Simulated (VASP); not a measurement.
# CrAuS2 (R3m) in VASP: single point with r2SCAN

Aim: the single point of CrAuS2 with r2SCAN.

All numbers are computed with VASP 6.6.1; they aren't measurements. Logs are shortened: lines on timing, memory, paths and dates and some standing lists are left out, and cuts for length are marked.

### Step 1. The crystal as given

Symmetry: R3m, No. 160, trigonal system. Conventional cell: a = 3.482 Å, b = 3.482 Å, c = 21.463 Å, α = 90.00°, β = 90.00°, γ = 120.00°. Around Au (site symmetry 3m) lie 2 S at 2.31 Å. Cr (site symmetry 3m) has 6 S at 2.37 to 2.38 Å as nearest neighbours. Around S (site symmetry 3m) lie 1 Au at 2.31 Å and 3 Cr at 2.38 Å. Around S (site symmetry 3m) lie 1 Au at 2.31 Å and 3 Cr at 2.37 Å.

### Step 2. Single point, r2SCAN, collinear spin, typed start

File POSCAR:

```
CrAuS2
1.0
    1.7411499400      1.0052533900      7.1543300000
   -1.7411499400      1.0052533900      7.1543300000
    0.0000000000     -2.0105067800      7.1543300000
Au Cr S
1 1 2
Direct
    0.8327000000      0.8327000000      0.8327000000
    0.3332666700      0.3332666700      0.3332666700
    0.9403000000      0.9403000000      0.9403000000
    0.7253000000      0.7253000000      0.7253000000
```

File INCAR.step1:

```
SYSTEM = CrAuS2
PREC = Accurate
ENCUT = 520
ISMEAR = 0
SIGMA = 0.1
LREAL = .False.
LASPH = .True.
NELM = 150
ISPIN = 2
MAGMOM = 0 3 0 0
NUPDOWN = 3.0
LMAXMIX = 4
NBANDS = 30
GGA = PE
ALGO = Normal
EDIFF = 1E-4
LWAVE = .True.
LCHARG = .False.
```

File INCAR.step2:

```
SYSTEM = CrAuS2
PREC = Accurate
ENCUT = 520
EDIFF = 1E-7
ISMEAR = 0
SIGMA = 0.1
LREAL = .False.
LASPH = .True.
NELM = 150
ALGO = Normal
ISIF = 2
LWAVE = .False.
LCHARG = .False.
ISPIN = 2
MAGMOM = 0 3 0 0
LORBIT = 11
NUPDOWN = 3.0
LMAXMIX = 4
METAGGA = R2SCAN
LMIXTAU = .True.
NBANDS = 30
ISTART = 1
```

File KPOINTS:

```
Automatic mesh
0
Gamma
  7 7 7
  0 0 0
```

Potentials or basis: VASP PAW PBE potentials, release 64 (Au, Cr_pv, S).

Command:

```
$ cat potpaw_PBE.64/Au/POTCAR potpaw_PBE.64/Cr_pv/POTCAR potpaw_PBE.64/S/POTCAR > POTCAR
$ cp INCAR.step1 INCAR
$ mpirun -np 1 vasp_std > vasp.out
$ cp INCAR.step2 INCAR
$ mpirun -np 1 vasp_std > vasp.out
```

OUTCAR:

```text
SYSTEM = CrAuS2
   PREC = Accurate
   ENCUT = 520
   EDIFF = 1E-7
   ISMEAR = 0
   LREAL = .False.
   LASPH = .True.
   NELM = 150
   ISIF = 2
   ISPIN = 2
   LORBIT = 11
   NUPDOWN = 3.0
   METAGGA = R2SCAN
   ISTART = 1

 ion  position               nearest neighbor table
   1  0.833  0.833  0.833-   4 2.31   3 2.31
   2  0.333  0.333  0.333-   4 2.37   4 2.37   4 2.37   3 2.38   3 2.38   3 2.38
   3  0.940  0.940  0.940-   1 2.31   2 2.38   2 2.38   2 2.38
   4  0.725  0.725  0.725-   1 2.31   2 2.37   2 2.37   2 2.37

  LATTYP: Found a trigonal (rhomboedric) cell.
 ALAT       =     7.4314584868
 COS(alpha) =     0.8902121627

  Lattice vectors:

 A1 = (   1.7411499400,   1.0052533900,   7.1543300000)
 A2 = (  -1.7411499400,   1.0052533900,   7.1543300000)
 A3 = (   0.0000000000,  -2.0105067800,   7.1543300000)

Analysis of symmetry for initial positions (statically):
=====================================================================
 Subroutine PRICEL returns:
 Original cell was already a primitive cell.

 Routine SETGRP: Setting up the symmetry group for a
 trigonal (rhombohedral) supercell.

 Subroutine GETGRP returns: Found  6 space group operations
 (whereof  6 operations were pure point group operations)
 out of a pool of 12 trial point group operations.

The static configuration has the point symmetry C_3v.

Analysis of symmetry for dynamics (positions and initial velocities):
=====================================================================
 Subroutine PRICEL returns:
 Original cell was already a primitive cell.

 Routine SETGRP: Setting up the symmetry group for a
 trigonal (rhombohedral) supercell.

 Subroutine GETGRP returns: Found  6 space group operations
 (whereof  6 operations were pure point group operations)
 out of a pool of 12 trial point group operations.

The dynamic configuration has the point symmetry C_3v.

Analysis of structural, dynamic, and magnetic symmetry:
=====================================================================
 Subroutine PRICEL returns:
 Original cell was already a primitive cell.

 Routine SETGRP: Setting up the symmetry group for a
 trigonal (rhombohedral) supercell.

 Subroutine GETGRP returns: Found  6 space group operations
 (whereof  6 operations were pure point group operations)
 out of a pool of 12 trial point group operations.

The overall configuration has the point symmetry C_3v.

 Subroutine INISYM returns: Found  6 space group operations
 (whereof  6 operations are pure point group operations),
 and found     1 'primitive' translations

----------------------------------------------------------------------------------------

                                     Primitive cell

  volume of cell :      75.1332

  direct lattice vectors                    reciprocal lattice vectors
     1.741149940  1.005253390  7.154330000     0.287166538  0.165795677  0.046591831
    -1.741149940  1.005253390  7.154330000    -0.287166538  0.165795677  0.046591831
     0.000000000 -2.010506780  7.154330000     0.000000000 -0.331591355  0.046591831

  length of vectors
     7.431458487  7.431458487  7.431458488     0.334848661  0.334848661  0.334848660

  position of ions in fractional coordinates (direct lattice)
     0.832700000  0.832700000  0.832700000
     0.333266670  0.333266670  0.333266670
     0.940300000  0.940300000  0.940300000
     0.725300000  0.725300000  0.725300000

  ion indices of the primitive-cell ions
   primitive index   ion index
                 1           1
                 2           2
                 3           3
                 4           4

----------------------------------------------------------------------------------------

 KPOINTS: Automatic mesh

Automatic generation of k-mesh.
 Grid dimensions read from file:
 generate k-points for:    7    7    7

 Generating k-lattice:

  Cartesian coordinates                     Fractional coordinates (reciprocal lattice)
     0.041023791  0.023685097  0.006655976     0.142857143  0.000000000  0.000000000
    -0.041023791  0.023685097  0.006655976     0.000000000  0.142857143  0.000000000
     0.000000000 -0.047370194  0.006655976     0.000000000  0.000000000  0.142857143

  Length of vectors
     0.047835523  0.047835523  0.047835523

  Shift w.r.t. Gamma in fractional coordinates (k-lattice)
     0.000000000  0.000000000  0.000000000

 Subroutine IBZKPT returns following result:
 ===========================================

 Found     44 irreducible k-points:

 Following reciprocal coordinates:
            Coordinates               Weight
  0.000000  0.000000  0.000000      1.000000
  0.142857  0.000000 -0.000000      6.000000
  0.285714 -0.000000  0.000000      6.000000
  0.428571  0.000000 -0.000000      6.000000
  0.142857  0.142857 -0.000000      6.000000
  0.285714  0.142857 -0.000000     12.000000
[... 16 lines left out ...]
  0.285714  0.285714  0.142857      6.000000
  0.428571  0.285714  0.142857     12.000000
 [... further k-points ...]
   k-points           NKPTS =     44   k-points in BZ     NKDIM =     44   number of bands    NBANDS=     30
   number of dos      NEDOS =    301   number of ions     NIONS =      4
   total plane-waves  NPLWV = 175616
   dimension x,y,z NGX =    56 NGY =   56 NGZ =   56
   dimension x,y,z NGXF=   112 NGYF=  112 NGZF=  112
   ions per type =               1   1   2
   NGX,Y,Z   is equivalent  to a cutoff of  12.53, 12.53, 12.53 a.u.
   NGXF,Y,Z  is equivalent  to a cutoff of  25.06, 25.06, 25.06 a.u.
 SYSTEM =  CrAuS2
   PREC   = accura    normal or accurate (medium, high low for compatibility)
   ISTART =      1    job   : 0-new  1-cont  2-samecut
   ICHARG =      0    charge: 1-file 2-atom 10-const
   ISPIN  =      2    spin polarized calculation?
   LNONCOLLINEAR =      F non collinear calculations
   LSORBIT =      F    spin-orbit coupling
   LASPH  =      T    aspherical Exc in radial PAW
   ENCUT  =  520.0 eV  38.22 Ry    6.18 a.u.  13.82 13.82 13.82*2*pi/ulx,y,z
   NELM   =    150;   NELMIN=  2; NELMDL=  0     # of ELM steps
   EDIFF  = 0.1E-06   stopping-criterion for ELM
   LREAL  =      F    real-space projection
   EDIFFG = 0.1E-05   stopping-criterion for IOM
   NSW    =      0    number of steps for IOM
   IBRION =     -1    ionic relax: 0-MD 1-quasi-New 2-CG
   NFREE  =      0    steps in history (QN), initial steepest desc. (CG)
   ISIF   =      2    stress and relaxation
   ISYM   =      2    0-nonsym 1-usesym 2-fastsym
   POTIM  = 0.5000    time-step for ionic-motion
   TEBEG  =    0.0;   TEEND  =   0.0 temperature during run
   PSTRESS=    0.0 pullay stress
   NELECT =      35.0000    total number of electrons
   NUPDOWN=       3.0000    fix difference up-down
   EMIN   =  10.00;   EMAX   =-10.00  energy-range for DOS
   EFERMI =   0.00;   METHOD = LEGACY
   ISMEAR =     0;   SIGMA  =   0.10  broadening in eV -4-tet -1-fermi 0-gaus
   EFERMI_NEDOS =   21; number of points for ismear=-14 and -15
   IALGO  =     38    algorithm
   IMIX   =      4    mixing-type and parameters
     AMIX     =   0.40;   BMIX     =  1.00
     AMIX_MAG =   1.60;   BMIX_MAG =  1.00
  volume/ion in A,a.u.               =      18.78       126.76
  Fermi-wavevector in a.u.,A,eV,Ry     =   1.269074  2.398202 21.912839  1.610548
  Thomas-Fermi vector in A             =   2.402135
   LORBIT       =     11    0 simple, 1 ext, 2 COOP (PROOUT), +10 PAW based schemes
   METAGGA = R2SCAN    functional components
   LHFCALC =     F    Hartree Fock is set to
   AEXX    =    0.0000 exact exchange contribution
   IVDW    =     0    specifies the selected vdW correction
   LEPSILON=     F    determine dielectric tensor
   LRPA    =     F    only Hartree local field effects (RPA)
 spin polarized calculation
 Gauss-broadening in eV      SIGMA  =   0.10
  energy-cutoff  :      520.00
  volume of cell :       75.13
 maximum number of plane-waves:      2054
   NGX = 27   NGY = 27   NGZ = 27

 number of electron      34.9999995 magnetization       2.9999997

 Free energy of the ion-electron system (eV)
  ---------------------------------------------------
  ext. energy  EPLUGINS =         0.00000000
  ---------------------------------------------------
  free energy    TOTEN  =       -84.66593499 eV

  energy without entropy =      -84.66593499  energy(sigma->0) =      -84.66593499

 E-fermi :   5.9527     XC(G=0): -11.1747

 val. band max:        5.5452877759   @ k =   0.4286   0.2857   0.2857
 cond. band min:       6.4620802861   @ k =   0.0000   0.0000   0.0000
 fundamental gap:      0.9167925102
 Fermi energy:         6.1574472490

 spin component 1

 k-point     1 :       0.0000    0.0000    0.0000
  band No.  band energies     occupation
      1     -40.4141      1.00000
      2     -40.4141      1.00000
      3     -40.4090      1.00000
      4      -9.5102      1.00000
      5      -7.7393      1.00000
      6      -2.1599      1.00000
[... 757 lines left out ...]
     28      14.9779      0.00000
     29      15.4507      0.00000

 [... further k-points ...]

 spin component 2

 k-point     1 :       0.0000    0.0000    0.0000
  band No.  band energies     occupation
      1     -36.6864      1.00000
      2     -36.5967      1.00000
      3     -36.5967      1.00000
      4      -9.4926      1.00000
      5      -7.7971      1.00000
      6      -1.9287      1.00000
[... 757 lines left out ...]
     28      15.2725      0.00000
     29      15.9563      0.00000

 [... further k-points ...]

 [bands above 29 left out]

------------------------ aborting loop because EDIFF is reached ----------------------------------------

  FORCE on cell =-STRESS in cart. coord.  units (eV):
  Direction    XX          YY          ZZ          XY          YZ          ZX
  --------------------------------------------------------------------------------------
  -------------------------------------------------------------------------------------
  Total        1.1231090      1.1231090     -0.1456201      0.0000000     -0.0000000      0.0000000
  in kB       23.9497262     23.9497264     -3.1052748      0.0000000     -0.0000000      0.0000000
  external PRESSURE =      14.9313926 kB  Pullay stress =       0.0000000 kB

 VOLUME and BASIS-vectors are now :
 -----------------------------------------------------------------------------
  energy-cutoff  :      520.00
  volume of cell :       75.13
      direct lattice vectors                 reciprocal lattice vectors
     1.741149940  1.005253390  7.154330000     0.287166538  0.165795677  0.046591831
    -1.741149940  1.005253390  7.154330000    -0.287166538  0.165795677  0.046591831
     0.000000000 -2.010506780  7.154330000     0.000000000 -0.331591355  0.046591831

 POSITION                                       TOTAL-FORCE (eV/Angst)
 -----------------------------------------------------------------------------------
      0.00000      0.00000     17.87223         0.000000     -0.000000      0.044467
      0.00000      0.00000      7.15290         0.000000      0.000000     -0.148805
      0.00000      0.00000     20.18165         0.000000     -0.000000     -0.145124
      0.00000      0.00000     15.56711         0.000000      0.000000      0.249462
 -----------------------------------------------------------------------------------
    total drift:                                0.000000      0.000000     -0.000556

  FREE ENERGIE OF THE ION-ELECTRON SYSTEM (eV)
  ---------------------------------------------------
  free  energy   TOTEN  =       -84.6659349941 eV

  energy  without entropy=      -84.6659349941  energy(sigma->0) =      -84.66593499

 total charge

# of ion       s       p       d       tot
------------------------------------------
    1        0.624   0.275   8.786   9.685
    2        0.433   6.306   4.062  10.801
    3        1.310   2.455   0.000   3.765
    4        1.310   2.459   0.000   3.770
--------------------------------------------------
tot          3.678  11.495  12.848  28.021

 magnetization (x)

# of ion       s       p       d       tot
------------------------------------------
    1        0.019   0.009  -0.014   0.013
    2        0.067   0.043   2.843   2.953
    3       -0.005  -0.059   0.000  -0.064
    4       -0.005  -0.061   0.000  -0.066
--------------------------------------------------
tot          0.076  -0.069   2.829   2.836
```

Wall time 31 min (1 thread of Intel Xeon 6975P-C (Granite Rapids), shared host); peak memory 0.74 GiB.

Results:

```yaml
Free_energy: -84.6659 eV
Pressure: 1.5 GPa
Largest_force: 0.249 eV/Å
Net_moment: 3.00 μB per cell
Site_moments: Au +0.01; Cr +2.95; S -0.06, -0.07 μB
Valence_electrons_inside_the_program's_atomic_spheres: Au 9.69; Cr 10.80; S 3.77
```

Forces in eV/Å, atoms in the order of the input:
```
Au   0.000  0.000  0.044
Cr   0.000  0.000 -0.149
S    0.000  0.000 -0.145
S    0.000  0.000  0.249
```

Caveat: the PAW data sets were made with another functional, which shifts forces and pressure a little; the total moment is fixed, so each spin has its own Fermi level; a cell with one magnetic atom can't hold antiferromagnetic order, which such compounds often take. The run has no spin-orbit coupling, so splittings on Au are missing.
